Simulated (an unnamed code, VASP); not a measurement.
# BeS (F-43m) in two plane-wave programs

One calculation is typed for both programs; each brings its own data sets. How far apart do they land? The cell is taken from a series of runs on this material, whose earlier steps may have relaxed, scaled, displaced or heated it; both programs get it as it stands.

Calculated with the unnamed code; plane waves, with VASP 6.6.1 beside it; PBEsol.

## 1. The starting structure

The structure is cubic, space group F-43m (No. 216). Conventional cell: a = 4.870 Å, b = 4.870 Å, c = 4.870 Å, α = 90.00°, β = 90.00°, γ = 90.00°. Nearest to Be lie 4 S at 2.11 Å. Nearest to S lie 4 Be at 2.11 Å. Farther neighbours and most contacts between anions are not listed.

## 2. The unnamed code: relaxation of cell and atoms, PBEsol

The unnamed code runs on its default PAW (the set named soft_2) files.

The relaxed volume is the usual yardstick between codes: in a stiff, nearly cubic crystal its relative difference is about their pressure difference at one cell divided by the bulk modulus.

Contents of input.yaml:

```yaml
crystal:
  lattice:
    - [0.0, 2.4351516, 2.4351516]
    - [2.4351516, 0.0, 2.4351516]
    - [2.4351516, 2.4351516, 0.0]
  atoms:
    - { symbol: Be, position: [0.0, 0.0, 0.0] }
    - { symbol: S, position: [0.25, 0.25, 0.25] }
basis:
  ecutwfc: 420
  xc_grid: 2
hamiltonian:
  xc: pbesol
kpoints:
  mp_grid: { grid: [9, 9, 9] }
scf:
  occupations: { method: fermi_dirac, width: 0.01 }
  max_iter: 150
output:
  forces: true
  stress: true
relax:
  f_tol: 0.01
  max_steps: 60
  cell: {}
checkpoint:
  write: "../pbesol.run"
  compress: false
  write_wavefunctions: false
  write_every: 100000
```

Started as:

```bash
$ dft run input.yaml --threads 1 --pin off --max-ram 2355MiB --backend cpu --events-out ev --progress --plain --runs-dir out
```

Numbers of over 12 decimals in the logs are rounded to 6 here.

Output:

```text
Engine: dft, aarch64-unknown-linux-gnu
Pseudopotentials: kind: paw
Pseudopotential: Be, paw, valence charge 2, recommended cutoff 420 eV (normal), Be.paw
Pseudopotential: S, paw, valence charge 6, recommended cutoff 420 eV (normal), S.paw
Functional definition: PBEsol
  exchange = pbesol_x
  correlation = pbesol_c
Crystal: 2 atoms, lattice volume = 28.881 Å³
Basis set: ecut = 420 eV, 537 PW (Γ), exchange–correlation on 48×48×48 points (8 copies of the dense FFT grid, shifted against one another)
Bands: 8, of which v1, the nominal top of the filled ones, is band 4 counted from 1 (3 counted from 0)
Symmetry: 24 space group operations
Space group: F-43m (ITA 216), of the structure as read, at distance tolerance 3.1e-5 Å
k-points: 35 of 729 (time reversal used)
Non-local potential: Be, projectors of the file, l = 0: 2, l = 1: 2, l = 2: 1
Non-local potential: S, projectors of the file, l = 0: 2, l = 1: 2, l = 2: 2
PAW form: soft (Blöchl's): semilocal exchange-correlation on the pseudo side does not see the compensation charge
PAW frozen core: Be, regenerated for the run's functional, and the local potential with it (the file was generated under x = pbe(κ = 0.804, μ = 0.219515), c = pbe(β = 0.066725))
PAW frozen core: S, regenerated for the run's functional, and the local potential with it (the file was generated under x = pbe(κ = 0.804, μ = 0.219515), c = pbe(β = 0.066725))
PAW one-centre angular grid: Be, 110 points (default); XC on 64 Gauss nodes
PAW one-centre angular grid: S, 110 points (default); XC on 64 Gauss nodes
Initial density: superposition of atomic densities (neutral atoms: chi_scale 0, normalization atom), corrected by the library's trained network
Initial wavefunctions: pseudopotential atomic-orbital guess
Functional: x = pbesol(κ = 0.804, μ = 0.123457), c = pbesol(β = 0.046)
SCF iter   1: F=—  HF=-977.442026 eV  |F-HF|=—  |Δ(HF+E_count)|=         —  Δρ=3.42e-3  dr2=4.66e-3  ethr=1.77e-3  ⟨swp⟩=5.3  Hψ=2289  notcnv=0
preconditioner: auto → none  [insulator: Δε(μ)=3.007 eV  Ē_g=12.619 eV  σ=0.010 eV  W_gap=1.00  n_scr=0 (ndim 8)  ℏωp=19.5 eV  f_vac=0.000  D(μ)=0.00/eV (n_scr^D=0)  ε∞_Penn≈3.4]
SCF iter   2: F=—  HF=-977.440623 eV  |F-HF|=—  |Δ(HF+E_count)|=   1.40e-3  Δρ=1.14e-3  dr2=4.11e-4  ethr=5.82e-5  ⟨swp⟩=2.9  Hψ=807  notcnv=0
SCF iter   3: F=—  HF=-977.440686 eV  |F-HF|=—  |Δ(HF+E_count)|=   6.35e-5  Δρ=2.72e-4  dr2=1.44e-5  ethr=5.13e-6  ⟨swp⟩=3.0  Hψ=504  notcnv=0
SCF iter   4: F=—  HF=-977.440715 eV  |F-HF|=—  |Δ(HF+E_count)|=   2.85e-5  Δρ=3.87e-5  dr2=4.73e-7  ethr=1.80e-7  ⟨swp⟩=2.0  Hψ=397  notcnv=0
SCF iter   5: F=—  HF=-977.440715 eV  |F-HF|=—  |Δ(HF+E_count)|=   3.77e-7  Δρ=5.58e-5  dr2=1.22e-6  ethr=5.91e-9  ⟨swp⟩=2.0  Hψ=420  notcnv=0
SCF iter   6: F=-977.440715 eV  HF=-977.440715 eV  |F-HF|=1.37e-10  |Δ(HF+E_count)|=   4.38e-7  Δρ=1.17e-6  dr2=4.15e-10  ethr=1.25e-9  ⟨swp⟩=3.0  Hψ=1083  notcnv=0
SCF 1 converged in 6 iterations: F = -977.440715 eV  dr2 = 4.15e-10
  greatest PAW one-centre occupation: 0.845 electrons in one spin orbital (limit 2), on the S atom at site 1 (counted from 0), in its partial waves of l = 0
relax step   1: F+E_penalty+E_count = -977.44071450 eV  Δ(F+E_penalty+E_count) = +0.000e0 eV  max|allowed force component| = 1.758e-16 eV/Å  Δτ_max = 0.0000 Å  P = -1.869 GPa  Ω = 28.881 Å³  (6 SCF iters, dr2 threshold 1.00e-7 eV, accepted)
[...]
relax step   2: F+E_penalty+E_count = -977.44352700 eV  Δ(F+E_penalty+E_count) = -2.812e-3 eV  max|allowed force component| = 7.401e-17 eV/Å  Δτ_max = 0.0000 Å  P = -0.791 GPa  Ω = 28.545 Å³  energy of the carried Pulay correction = +1.681e-5 eV  (4 SCF iters, dr2 threshold 2.00e-7 eV, accepted)
[...]
relax step   3: F+E_penalty+E_count = -977.44412396 eV  Δ(F+E_penalty+E_count) = -5.970e-4 eV  max|allowed force component| = 7.286e-17 eV/Å  Δτ_max = 0.0000 Å  P = +0.022 GPa  Ω = 28.304 Å³  energy of the carried Pulay correction = +2.903e-5 eV  (4 SCF iters, dr2 threshold 2.00e-7 eV, accepted)
[...]
relax step   4: F+E_penalty+E_count = -977.44409711 eV  Δ(F+E_penalty+E_count) = +2.685e-5 eV  max|allowed force component| = 8.789e-17 eV/Å  Δτ_max = 0.0000 Å  P = +0.020 GPa  Ω = 28.304 Å³  stress off target by 2.03e-2 GPa  SCF on the basis re-selected at this cell (its energy is not comparable with the rows above)  (4 SCF iters)
basis re-selected at this cell: Δ(F+E_penalty+E_count) = +2.685e-5 eV, ΔP = -0.002 GPa vs the last step (what re-selecting the basis moved, of the pressure what is left beyond the Pulay correction that the steps carried, after the strain that the cell walked since its last selection, with what the two solves' SCF thresholds leave and, on support functions, any second-order correction that the steps lacked; it is no m [...]
SCF converged after 4 iterations
Free energy (F): -977.444097 eV
Harris-Foulkes:  -977.444097 eV  (|F-HF|=2.05e-12)
Internal energy: -977.444097 eV  (E = F + TS)
E sigma→0 (E₀):  -977.444097 eV
Fermi energy:    6.889051 eV
--- Per-component energies (eV) ---
  E_band       = 1.464456
  E_kinetic    = 128.180858
  E_local      = -114.295748  (includes V_loc(G=0)·N_el)
  E_nonlocal   = 32.929893
  E_hartree    = 34.910663
  E_xc         = -116.171980
  E_vxc        = -108.786695  (∫ρ·V_xc dr)
  E_paw        = -641.481571  (= ΣΔE_a)
  E_vpaw       = -6.385185  (= ΣTr[D̂ρ^β])
  E_aug_tail   = 0.000001  (compensation charges beyond the density's cutoff)
  E_ewald      = -301.587693
  E_core_change = 0.071481  (= ΣΔE_core)
  E_smearing   = -0.000000  (= −TS)
  E_closure    = 0.000000  (closes the sum)
  Σ components = -977.444097   (vs F -977.444097, Δ=0.00e0)
--- Forces (eV/Å), atoms counted from 1 ---
  atom   1  Be     0.00000000    -0.00000000    -0.00000000
  atom   2  S     -0.00000000    -0.00000000    -0.00000000
  max |Σ_I F_I| component: 2.50e-16 eV/Å
--- Stress (GPa, compression-positive) ---
        0.020315       0.000000      -0.000000
       -0.000000       0.020315       0.000000
       -0.000000       0.000000       0.020315
  P = ⅓ Tr σ = 0.0203 GPa (0.203 kbar)
--- Relaxed structure (3 steps of the walk, 3 accepted, 1 SCFs on fresh bases) ---
  F+E_penalty+E_count = -977.44409711 eV   max|allowed force component| = 8.789e-17 eV/Å   (the final SCF, on the basis selected at the relaxed cell)
  cell:  # Å, volume = 28.3039 Å³
    - [0, 2.418830, 2.418830]
    - [2.418830, 0, 2.418830]
    - [2.418830, 2.418830, 0]
  atoms:
    - { symbol: Be, position: [0, 0, 0] }
    - { symbol: S, position: [0.25, 0.25, 0.25] }
```

It took 4.2 s on 1 thread of Arm Neoverse V1, shared host.

## 3. VASP: relaxation of cell and atoms, PBEsol

The same cell, functional, mesh and smearing now go to VASP, with its own data sets.

Lines of VASP's logs that name or quote its potential files are left out.

Contents of INCAR:

```
PREC = Accurate
ENCUT = 600
EDIFF = 1E-6
ISMEAR = -1
SIGMA = 0.01
LREAL = F
LASPH = T
NELM = 80
ALGO = Normal
ISIF = 3
LWAVE = F
LCHARG = F
GGA = PS
IBRION = 2
NSW = 80
EDIFFG = -0.01
```

Contents of POSCAR:

```
BeS
1.0
    0.0000000000      2.4351516000      2.4351516000
    2.4351516000      0.0000000000      2.4351516000
    2.4351516000      2.4351516000      0.0000000000
Be S
1 1
Direct
    0.0000000000      0.0000000000      0.0000000000
    0.2500000000      0.2500000000      0.2500000000
```

Contents of KPOINTS:

```
Automatic mesh
0
Gamma
  9 9 9
```

PAW data sets: Be and S (PBE family, release 64).

Started as:

```bash
$ mpirun -np 1 vasp_std > vasp.out
```

Output:

```text
[banner, memory and clock lines left out]
POSCAR found type information on POSCAR BeS
 POSCAR found :  2 types and       2 ions
|                                                                             |
|                                                                             |
|     You enforced a specific xc type in the INCAR file but a different       |
|     [... a line on the potential file left out ...]
|     I HOPE YOU KNOW WHAT YOU ARE DOING!                                     |
|                                                                             |

 LDA part: xc-table for (Slater+PW92), standard interpolation
 POSCAR, INCAR and KPOINTS ok, starting setup
 FFT: planning ... GRIDC
 FFT: planning ... GRID_SOFT
 FFT: planning ... GRID
 WAVECAR not read
 entering main loop
N       E                     dE             d eps       ncg     rms          rms(c)
DAV:   1     0.234302849121E+02    0.23430E+02   -0.43261E+03   560   0.965E+02
DAV:   2    -0.991627405299E+01   -0.33347E+02   -0.32597E+02   848   0.135E+02
DAV:   3    -0.107377967029E+02   -0.82152E+00   -0.82152E+00   720   0.263E+01
DAV:   4    -0.107414156653E+02   -0.36190E-02   -0.36190E-02   832   0.194E+00
DAV:   5    -0.107414183537E+02   -0.26884E-05   -0.26886E-05   760   0.488E-02    0.524E+00
DAV:   6    -0.106073767728E+02    0.13404E+00   -0.13759E-01   592   0.209E+00    0.349E+00
DAV:   7    -0.105615616778E+02    0.45815E-01   -0.12078E-01   712   0.213E+00    0.815E-01
DAV:   8    -0.105617710681E+02   -0.20939E-03   -0.53043E-03   784   0.476E-01    0.111E-01
DAV:   9    -0.105618050546E+02   -0.33987E-04   -0.30145E-04   664   0.138E-01    0.264E-02
DAV:  10    -0.105618223504E+02   -0.17296E-04   -0.35470E-05   856   0.433E-02    0.938E-03
DAV:  11    -0.105618237604E+02   -0.14100E-05   -0.47830E-06   632   0.147E-02    0.504E-03
DAV:  12    -0.105618238898E+02   -0.12937E-06   -0.28596E-07   336   0.422E-03
   1 F= -.10561824E+02 E0= -.10561824E+02  d E =-.105618E+02
       N       E                     dE             d eps       ncg     rms          rms(c)
DAV:   1    -0.105775842205E+02   -0.15760E-01   -0.28134E-01   576   0.361E+00    0.901E-01
DAV:   2    -0.105659041022E+02    0.11680E-01   -0.33176E-02   648   0.106E+00    0.318E-01
DAV:   3    -0.105645401165E+02    0.13640E-02   -0.69532E-03   736   0.489E-01    0.188E-01
DAV:   4    -0.105645009210E+02    0.39196E-04   -0.70916E-05   584   0.737E-02    0.149E-01
DAV:   5    -0.105644648250E+02    0.36096E-04   -0.87221E-05   640   0.629E-02    0.225E-02
DAV:   6    -0.105644636346E+02    0.11904E-05   -0.22901E-06   648   0.133E-02    0.190E-02
DAV:   7    -0.105644641247E+02   -0.49007E-06   -0.12983E-07   304   0.304E-03
   2 F= -.10564464E+02 E0= -.10564464E+02  d E =-.264023E-02
       N       E                     dE             d eps       ncg     rms          rms(c)
DAV:   1    -0.105650365647E+02   -0.57293E-03   -0.91859E-03   576   0.647E-01    0.159E-01
DAV:   2    -0.105646547712E+02    0.38179E-03   -0.10939E-03   648   0.194E-01    0.568E-02
DAV:   3    -0.105646088286E+02    0.45943E-04   -0.22804E-04   736   0.882E-02    0.314E-02
DAV:   4    -0.105646065268E+02    0.23018E-05   -0.24029E-06   584   0.135E-02    0.248E-02
DAV:   5    -0.105646032491E+02    0.32777E-05   -0.26605E-06   592   0.110E-02    0.438E-03
DAV:   6    -0.105646033330E+02   -0.83918E-07   -0.66523E-08   288   0.236E-03
   3 F= -.10564603E+02 E0= -.10564603E+02  d E =-.277944E-02
[... lines that VASP prints between these steps are left out, but for these:]
 reached required accuracy - stopping structural energy minimisation
```

OUTCAR, selected parts (step 3):

```text
 ion  position               nearest neighbor table
   1  0.000  0.000  0.000-   2 2.11   2 2.11   2 2.11   2 2.11
   2  0.250  0.250  0.250-   1 2.11   1 2.11   1 2.11   1 2.11

----------------------------------------------------------------------------------------

  volume of cell :      28.8807

  direct lattice vectors                    reciprocal lattice vectors
     0.000000000  2.435151600  2.435151600    -0.205326026  0.205326026  0.205326026
     2.435151600  0.000000000  2.435151600     0.205326026 -0.205326026  0.205326026
     2.435151600  2.435151600  0.000000000     0.205326026  0.205326026 -0.205326026

 Following reciprocal coordinates:
            Coordinates               Weight
  0.000000  0.000000  0.000000      1.000000
  0.111111  0.000000  0.000000      8.000000
  0.222222  0.000000  0.000000      8.000000
  0.333333  0.000000  0.000000      8.000000
  0.444444  0.000000  0.000000      8.000000
  0.111111  0.111111  0.000000      6.000000
  0.222222  0.111111  0.000000     24.000000
  0.333333  0.111111  0.000000     24.000000
  0.444444  0.111111  0.000000     24.000000
 -0.444444  0.111111  0.000000     24.000000
 -0.333333  0.111111  0.000000     24.000000
 -0.222222  0.111111  0.000000     24.000000
 -0.111111  0.111111  0.000000     12.000000
  0.222222  0.222222  0.000000      6.000000
  0.333333  0.222222  0.000000     24.000000
  0.444444  0.222222  0.000000     24.000000
 -0.444444  0.222222  0.000000     24.000000
 -0.333333  0.222222  0.000000     24.000000
 -0.222222  0.222222  0.000000     12.000000
  0.333333  0.333333  0.000000      6.000000
  0.444444  0.333333  0.000000     24.000000
 -0.444444  0.333333  0.000000     24.000000
 -0.333333  0.333333  0.000000     12.000000
  0.444444  0.444444  0.000000      6.000000
 [... further k-points ...]
   k-points           NKPTS =     35   k-points in BZ     NKDIM =     35   number of bands    NBANDS=      8
   number of dos      NEDOS =    301   number of ions     NIONS =      2
   total plane-waves  NPLWV =  21952
[...]
2       1.3028      2.00000
      3       3.6839      2.00000
      4       3.6839      2.00000
      5       9.6795      0.00000
      6      10.6289      0.00000
      7      10.6289      0.00000
      8      12.9485      0.00000

 k-point     4 :       0.3333    0.0000    0.0000
  band No.  band energies     occupation
      1      -8.4443      2.00000
      2      -0.4460      2.00000
      3       3.3577      2.00000
      4       3.3577      2.00000
      5       9.6363      0.00000
      6      10.7936      0.00000
      7      10.7936      0.00000
      8      14.4755      0.00000

 k-point     5 :       0.4444    0.0000    0.0000
  band No.  band energies     occupation
      1      -7.9769      2.00000
      2      -1.5441      2.00000
      3       3.1744      2.00000
      4       3.1744      2.00000
      5       9.6047      0.00000
      6      10.7031      0.00000
      7      10.7031      0.00000
      8      15.1398      0.00000

 k-point     6 :       0.1111    0.1111    0.0000
  band No.  band energies     occupation
      1      -9.3625      2.00000
      2       3.3942      2.00000
      3       3.7072      2.00000
      4       3.7072      2.00000
      5       9.3952      0.00000
      6      10.5934      0.00000
      7      10.5934      0.00000
      8      10.9473      0.00000

 [... further k-points ...]

------------------------ aborting loop because EDIFF is reached ----------------------------------------

  FORCE on cell =-STRESS in cart. coord.  units (eV):
  Direction    XX          YY          ZZ          XY          YZ          ZX
  --------------------------------------------------------------------------------------
  augment   -17.36719   -17.36719   -17.36719    -0.00000    -0.00000    -0.00000
  -------------------------------------------------------------------------------------
  Total        0.0003400      0.0003400      0.0003400     -0.0000000      0.0000000      0.0000000
  in kB        0.0192082      0.0192082      0.0192082     -0.0000000      0.0000000      0.0000000
  external PRESSURE =       0.0192082 kB  Pullay stress =       0.0000000 kB

 VOLUME and BASIS-vectors are now :
 -----------------------------------------------------------------------------
  energy-cutoff  :      600.00
  volume of cell :       28.36
      direct lattice vectors                 reciprocal lattice vectors
     0.000000000  2.420505061  2.420505061    -0.206568459  0.206568459  0.206568459
     2.420505061 -0.000000000  2.420505061     0.206568459 -0.206568459  0.206568459
     2.420505061  2.420505061 -0.000000000     0.206568459  0.206568459 -0.206568459

 POSITION                                       TOTAL-FORCE (eV/Angst)
 -----------------------------------------------------------------------------------
      0.00000      0.00000      0.00000        -0.000000     -0.000000     -0.000000
      1.21025      1.21025      1.21025         0.000000      0.000000      0.000000
 -----------------------------------------------------------------------------------
    total drift:                               -0.000000     -0.000000      0.000000

  FREE ENERGIE OF THE ION-ELECTRON SYSTEM (eV)
  ---------------------------------------------------
  free  energy   TOTEN  =       -10.5646033330 eV

  energy  without entropy=      -10.5646033330  energy(sigma->0) =      -10.56460333

 reached required accuracy - stopping structural energy minimisation

[... 18 further parts left out ...]
```

CONTCAR:

```
BeS
   1.00000000000000
     0.0000000000000000    2.4205050613340831    2.4205050613340831
     2.4205050613340831   -0.0000000000000000    2.4205050613340831
     2.4205050613340831    2.4205050613340831   -0.0000000000000000
  Be              S
     1     1
Direct
     0.0000000000000000    0.0000000000000000    0.0000000000000000
     0.2500000000000000    0.2500000000000000    0.2500000000000000
```

## 4. Side by side

Known differences besides the potentials themselves: the cutoff is 420 eV in the unnamed code and 600 eV in VASP; the unnamed code makes its cores anew for this functional, VASP keeps those of its PBE data sets; the unnamed code adds a Pulay correction to the stress that steers its cell, VASP none. Total energies have different zeros and are not compared.

Compared:

```
                                         quantity  unnamed  VASP  difference
                                      volume (Å³)   28.30  28.36     -0.21 %
edge a after relaxation, in the typed setting (Å)   3.421  3.423     -0.07 %
```

## 5. Outcome

```yaml
difference_in_volume_relaxation_of_cell_and_atoms_pbesol: -0.21 %
```

What this shows: The difference in volume is -0.21 % (relaxation of cell and atoms, PBEsol), within the 1.2 % picked in this series as the mark of a large difference, as far as the stopping tolerances let one tell. Such differences can come from data sets, numerical settings and the points named under the comparisons, not from the functional's error against experiment.

[Lines on the potential files, build, host, timing and source positions are cut from VASP's logs without a mark.]

[Logs are printed without paths, hosts, clocks, repeated set-up lines and the standing remarks that a program may print on its own settings, such as how far it seeks lower states.]

[Hosts, paths, dates, database ids (printed as entryN), source tags and the programs' standing remarks are cut or masked in the printed files.]

[VASP runs that did not converge can be left out without a line of their own.]
